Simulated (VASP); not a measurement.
# Ca (Fm-3m) in VASP: single point with PBE

Aim: the single point of Ca with PBE.

All numbers are computed with VASP 6.6.1; they aren't measurements. Logs are shortened: lines on timing, memory, paths and dates and some standing lists are left out, and cuts for length are marked.

### 1 The cell of the first run

Symmetry: Fm-3m, No. 225, cubic system. Conventional cell: a = 5.588 Å, b = 5.588 Å, c = 5.588 Å, α = 90.00°, β = 90.00°, γ = 90.00°. Within 5.2 Å of Ca (site symmetry m-3m) lie 12 Ca at 3.95 Å.

### 2 Single point, PBE

Contents of INCAR:

```
SYSTEM = Ca
PREC     = Accurate       ! precision mode
ENCUT    = 520            ! plane-wave cutoff, eV
EDIFF    = 1E-6           ! SCF threshold, eV
ISMEAR   = -1             ! smearing method
SIGMA    = 0.05           ! smearing width, eV
LREAL    = .False.        ! projectors in reciprocal space
LASPH    = .True.         ! aspherical terms in the spheres
NELM     = 80             ! most SCF steps
ALGO     = Normal         ! electronic algorithm
ISIF     = 2              ! what is computed and relaxed
LWAVE    = .False.        ! write WAVECAR
LCHARG   = .False.        ! write CHGCAR
GGA      = PE             ! functional
NBANDS   = 17             ! bands
```

Contents of KPOINTS:

```
Automatic mesh
0
Gamma
  10 10 7
  0 0 0
```

Contents of POSCAR:

```
Ca
1.0
    3.9515955360      0.0000000000      0.0000000000
    0.0000000000      3.9515955360      0.0000000000
    0.0000000000      0.0000000000      5.5884000000
Ca
2
Direct
    0.0000000000      0.0000000000      0.0000000000
    0.5000000000      0.5000000000      0.5000000000
```

Potentials or basis: VASP PAW PBE potentials, release 64 (Ca_sv).

The run is started by

```sh
$ cat potpaw_PBE.64/Ca_sv/POTCAR > POTCAR
$ mpirun -np 1 vasp_std > vasp.out
```

OUTCAR:

```text
SYSTEM = Ca
   PREC = Accurate
   ENCUT = 520
   EDIFF = 1E-6
   ISMEAR = -1
   LREAL = .False.
   LASPH = .True.
   NELM = 80
   ISIF = 2
   GGA = PE

 ion  position               nearest neighbor table
   1  0.000  0.000  0.000-
   2  0.500  0.500  0.500-

  LATTYP: Found a simple tetragonal cell.
 ALAT       =     3.9515955360
 C/A-ratio  =     1.4142135624

  Lattice vectors:

 A1 = (   3.9515955360,   0.0000000000,   0.0000000000)
 A2 = (   0.0000000000,   3.9515955360,   0.0000000000)
 A3 = (   0.0000000000,   0.0000000000,   5.5884000000)

Analysis of symmetry for initial positions (statically):
=====================================================================
 Subroutine PRICEL returns following result:

  LATTYP: Found a face centered cubic cell.
 ALAT       =     5.5884000000

  Lattice vectors:

 A1 = (  -1.9757977680,  -1.9757977680,  -2.7942000000)
 A2 = (   1.9757977680,  -1.9757977680,  -2.7942000000)
 A3 = (   0.0000000000,  -3.9515955360,  -0.0000000000)

   2 primitive cells build up your supercell.

 Routine SETGRP: Setting up the symmetry group for a
 simple tetragonal supercell.

 Subroutine GETGRP returns: Found 16 space group operations
 (whereof 16 operations were pure point group operations)
 out of a pool of 16 trial point group operations.

The static configuration has the point symmetry D_4h.

Analysis of symmetry for dynamics (positions and initial velocities):
=====================================================================
 Subroutine PRICEL returns following result:

  LATTYP: Found a face centered cubic cell.
 ALAT       =     5.5884000000

  Lattice vectors:

 A1 = (  -1.9757977680,  -1.9757977680,  -2.7942000000)
 A2 = (   1.9757977680,  -1.9757977680,  -2.7942000000)
 A3 = (   0.0000000000,  -3.9515955360,  -0.0000000000)

   2 primitive cells build up your supercell.

 Routine SETGRP: Setting up the symmetry group for a
 simple tetragonal supercell.

 Subroutine GETGRP returns: Found 16 space group operations
 (whereof 16 operations were pure point group operations)
 out of a pool of 16 trial point group operations.

The dynamic configuration has the point symmetry D_4h.

 Subroutine INISYM returns: Found 16 space group operations
 (whereof 16 operations are pure point group operations),
 and found     2 'primitive' translations

----------------------------------------------------------------------------------------

                                     Primitive cell

  volume of cell :      43.6317

  direct lattice vectors                    reciprocal lattice vectors
    -1.975797768 -1.975797768 -2.794200000    -0.253062337  0.000000000 -0.178942094
     1.975797768 -1.975797768 -2.794200000     0.253062337  0.000000000 -0.178942094
     0.000000000 -3.951595536 -0.000000000    -0.000000000 -0.253062337  0.178942094

  length of vectors
     3.951595536  3.951595536  3.951595536     0.309936799  0.309936799  0.309936799

  position of ions in fractional coordinates (direct lattice)
     0.000000000  0.000000000  0.000000000

  ion indices of the primitive-cell ions
   primitive index   ion index
                 1           1

----------------------------------------------------------------------------------------

 KPOINTS: Automatic mesh

Automatic generation of k-mesh.
 Grid dimensions read from file:
 generate k-points for:   10   10    7

 Generating k-lattice:

  Cartesian coordinates                     Fractional coordinates (reciprocal lattice)
     0.025306234  0.000000000  0.000000000     0.100000000  0.000000000  0.000000000
     0.000000000  0.025306234  0.000000000     0.000000000  0.100000000  0.000000000
     0.000000000  0.000000000  0.025563156     0.000000000  0.000000000  0.142857143

  Length of vectors
     0.025306234  0.025306234  0.025563156

  Shift w.r.t. Gamma in fractional coordinates (k-lattice)
     0.000000000  0.000000000  0.000000000

 Subroutine IBZKPT returns following result:
 ===========================================

 Found     84 irreducible k-points:

 Following reciprocal coordinates:
            Coordinates               Weight
  0.000000  0.000000  0.000000      1.000000
  0.100000  0.000000  0.000000      4.000000
  0.200000  0.000000  0.000000      4.000000
  0.300000  0.000000  0.000000      4.000000
  0.400000  0.000000  0.000000      4.000000
  0.500000  0.000000  0.000000      2.000000
[... 16 lines left out ...]
  0.100000  0.000000  0.142857      8.000000
  0.200000  0.000000  0.142857      8.000000
 [... further k-points ...]
   k-points           NKPTS =     84   k-points in BZ     NKDIM =     84   number of bands    NBANDS=     17
   number of dos      NEDOS =    301   number of ions     NIONS =      2
   total plane-waves  NPLWV =  37800
   dimension x,y,z NGX =    30 NGY =   30 NGZ =   42
   dimension x,y,z NGXF=    60 NGYF=   60 NGZF=   84
   ions per type =               2
   NGX,Y,Z   is equivalent  to a cutoff of  12.62, 12.62, 12.49 a.u.
   NGXF,Y,Z  is equivalent  to a cutoff of  25.24, 25.24, 24.99 a.u.
 SYSTEM =  Ca
   PREC   = accura    normal or accurate (medium, high low for compatibility)
   ISTART =      0    job   : 0-new  1-cont  2-samecut
   ICHARG =      2    charge: 1-file 2-atom 10-const
   ISPIN  =      1    spin polarized calculation?
   LNONCOLLINEAR =      F non collinear calculations
   LSORBIT =      F    spin-orbit coupling
   LASPH  =      T    aspherical Exc in radial PAW
   ENCUT  =  520.0 eV  38.22 Ry    6.18 a.u.   7.35  7.35 10.39*2*pi/ulx,y,z
   NELM   =     80;   NELMIN=  2; NELMDL= -5     # of ELM steps
   EDIFF  = 0.1E-05   stopping-criterion for ELM
   LREAL  =      F    real-space projection
   EDIFFG = 0.1E-04   stopping-criterion for IOM
   NSW    =      0    number of steps for IOM
   IBRION =     -1    ionic relax: 0-MD 1-quasi-New 2-CG
   NFREE  =      0    steps in history (QN), initial steepest desc. (CG)
   ISIF   =      2    stress and relaxation
   ISYM   =      2    0-nonsym 1-usesym 2-fastsym
   POTIM  = 0.5000    time-step for ionic-motion
   TEBEG  =    0.0;   TEEND  =   0.0 temperature during run
   PSTRESS=    0.0 pullay stress
   NELECT =      20.0000    total number of electrons
   NUPDOWN=      -1.0000    fix difference up-down
   EMIN   =  10.00;   EMAX   =-10.00  energy-range for DOS
   EFERMI =   0.00;   METHOD = LEGACY
   ISMEAR =    -1;   SIGMA  =   0.05  broadening in eV -4-tet -1-fermi 0-gaus
   EFERMI_NEDOS =   21; number of points for ismear=-14 and -15
   IALGO  =     38    algorithm
   IMIX   =      4    mixing-type and parameters
     AMIX     =   0.40;   BMIX     =  1.00
     AMIX_MAG =   1.60;   BMIX_MAG =  1.00
  volume/ion in A,a.u.               =      43.63       294.44
  Fermi-wavevector in a.u.,A,eV,Ry     =   1.001861  1.893242 13.656506  1.003725
  Thomas-Fermi vector in A             =   2.134310
   LORBIT       =      0    0 simple, 1 ext, 2 COOP (PROOUT), +10 PAW based schemes
   GGA     = PE    functional components
   LHFCALC =     F    Hartree Fock is set to
   AEXX    =    0.0000 exact exchange contribution
   IVDW    =     0    specifies the selected vdW correction
   LEPSILON=     F    determine dielectric tensor
   LRPA    =     F    only Hartree local field effects (RPA)
 non-spin polarized calculation
  energy-cutoff  :      520.00
  volume of cell :       87.26
 maximum number of plane-waves:      2379
 NGX is ok and might be reduce to    30
   NGX = 15   NGY = 15   NGZ = 21

 number of electron      19.9999992 magnetization

 Free energy of the ion-electron system (eV)
  ---------------------------------------------------
  ext. energy  EPLUGINS =         0.00000000
  ---------------------------------------------------
  free energy    TOTEN  =        -3.86639122 eV

  energy without entropy =       -3.84408805  energy(sigma->0) =       -3.85523963

 E-fermi :   1.8299     XC(G=0):  -7.6338

 val. band max:        1.8090286576   @ k =   0.3000   0.0000   0.0000
 cond. band min:       1.8325343993   @ k =   0.4000   0.0000   0.4286
 fundamental gap:      0.0235057417
 Fermi energy:         1.8298814743

 k-point     1 :       0.0000    0.0000    0.0000
  band No.  band energies     occupation
      1     -40.2695      2.00000
      2     -40.2541      2.00000
      3     -21.3041      2.00000
      4     -21.2354      2.00000
      5     -21.2354      2.00000
      6     -21.1906      2.00000
[... 9 lines left out ...]
     16       5.1461      0.00000
     17       5.1474      0.00000

 k-point     2 :       0.1000    0.0000    0.0000
  band No.  band energies     occupation
      1     -40.2688      2.00000
      2     -40.2542      2.00000
      3     -21.3007      2.00000
      4     -21.2405      2.00000
      5     -21.2338      2.00000
      6     -21.1979      2.00000
[... 9 lines left out ...]
     16       5.0748      0.00000
     17       5.1455      0.00000

 k-point     3 :       0.2000    0.0000    0.0000
  band No.  band energies     occupation
      1     -40.2667      2.00000
      2     -40.2543      2.00000
      3     -21.2910      2.00000
      4     -21.2535      2.00000
      5     -21.2293      2.00000
      6     -21.2174      2.00000
[... 9 lines left out ...]
     16       4.8991      0.00000
     17       5.1892      0.00000

 k-point     4 :       0.3000    0.0000    0.0000
  band No.  band energies     occupation
      1     -40.2638      2.00000
      2     -40.2548      2.00000
      3     -21.2763      2.00000
      4     -21.2685      2.00000
      5     -21.2425      2.00000
      6     -21.2227      2.00000
[... 9 lines left out ...]
     16       4.7017      0.00000
     17       4.8447      0.00000
[... 343 lines left out ...]
      1     -40.2687      2.00000
      2     -40.2549      2.00000
      3     -21.2987      2.00000
      4     -21.2332      2.00000
      5     -21.2332      2.00000
      6     -21.1951      2.00000
[... 9 lines left out ...]
     16       5.0365      0.00000
     17       5.1757      0.00000

 k-point    23 :       0.1000    0.0000    0.1429
  band No.  band energies     occupation
      1     -40.2680      2.00000
      2     -40.2549      2.00000
      3     -21.2963      2.00000
      4     -21.2376      2.00000
      5     -21.2317      2.00000
      6     -21.2054      2.00000
[... 9 lines left out ...]
     16       5.0489      0.00000
     17       5.1214      0.00000

 k-point    24 :       0.2000    0.0000    0.1429
  band No.  band energies     occupation
      1     -40.2661      2.00000
      2     -40.2549      2.00000
      3     -21.2906      2.00000
      4     -21.2476      2.00000
      5     -21.2275      2.00000
      6     -21.2262      2.00000
[... 9 lines left out ...]
     16       4.9966      0.00000
     17       5.0357      0.00000

 [... further k-points ...]
[... 5 lines left out ...]
  --------------------------------------------------------------------------------------
  -------------------------------------------------------------------------------------
  Total       -0.3147508     -0.3147508     -0.2487489      0.0000000      0.0000000      0.0000000
  in kB       -5.7788965     -5.7788965     -4.5670865      0.0000000      0.0000000      0.0000000
  external PRESSURE =      -5.3749599 kB  Pullay stress =       0.0000000 kB

 VOLUME and BASIS-vectors are now :
 -----------------------------------------------------------------------------
  energy-cutoff  :      520.00
  volume of cell :       87.26
      direct lattice vectors                 reciprocal lattice vectors
     3.951595536  0.000000000  0.000000000     0.253062337  0.000000000  0.000000000
     0.000000000  3.951595536  0.000000000     0.000000000  0.253062337  0.000000000
     0.000000000  0.000000000  5.588400000     0.000000000  0.000000000  0.178942094

 POSITION                                       TOTAL-FORCE (eV/Angst)
 -----------------------------------------------------------------------------------
      0.00000      0.00000      0.00000        -0.000000      0.000000     -0.000000
      1.97580      1.97580      2.79420         0.000000      0.000000      0.000000
 -----------------------------------------------------------------------------------
    total drift:                                0.000000      0.000000      0.000000

  FREE ENERGIE OF THE ION-ELECTRON SYSTEM (eV)
  ---------------------------------------------------
  free  energy   TOTEN  =        -3.8663912155 eV

  energy  without entropy=       -3.8440880458  energy(sigma->0) =       -3.85523963
```

It took 41 s on 1 thread of Intel Xeon 6975P-C (Granite Rapids), shared host; peak memory 0.24 GiB.

Results:

```yaml
Free_energy: -3.8664 eV
Pressure: -0.5 GPa
Band_gap_on_the_k_mesh: zero (band 10 reaches 2.00 eV, above the bottom of band 11 at 1.70 eV)
```

Levels at points of the mesh, in eV from the Fermi level:
```csv
k point,band 8,band 9,band 10,band 11,band 12,band 13
"(0.00, 0.00, 0.00)",-23.02,-3.97,-0.42,0.59,0.91,2.29
"(0.50, 0.00, 0.00)",-23.04,-1.51,-1.51,0.96,0.96,1.41
"(0.50, 0.50, 0.00)",-23.06,-0.43,-0.43,0.59,0.59,0.91
```
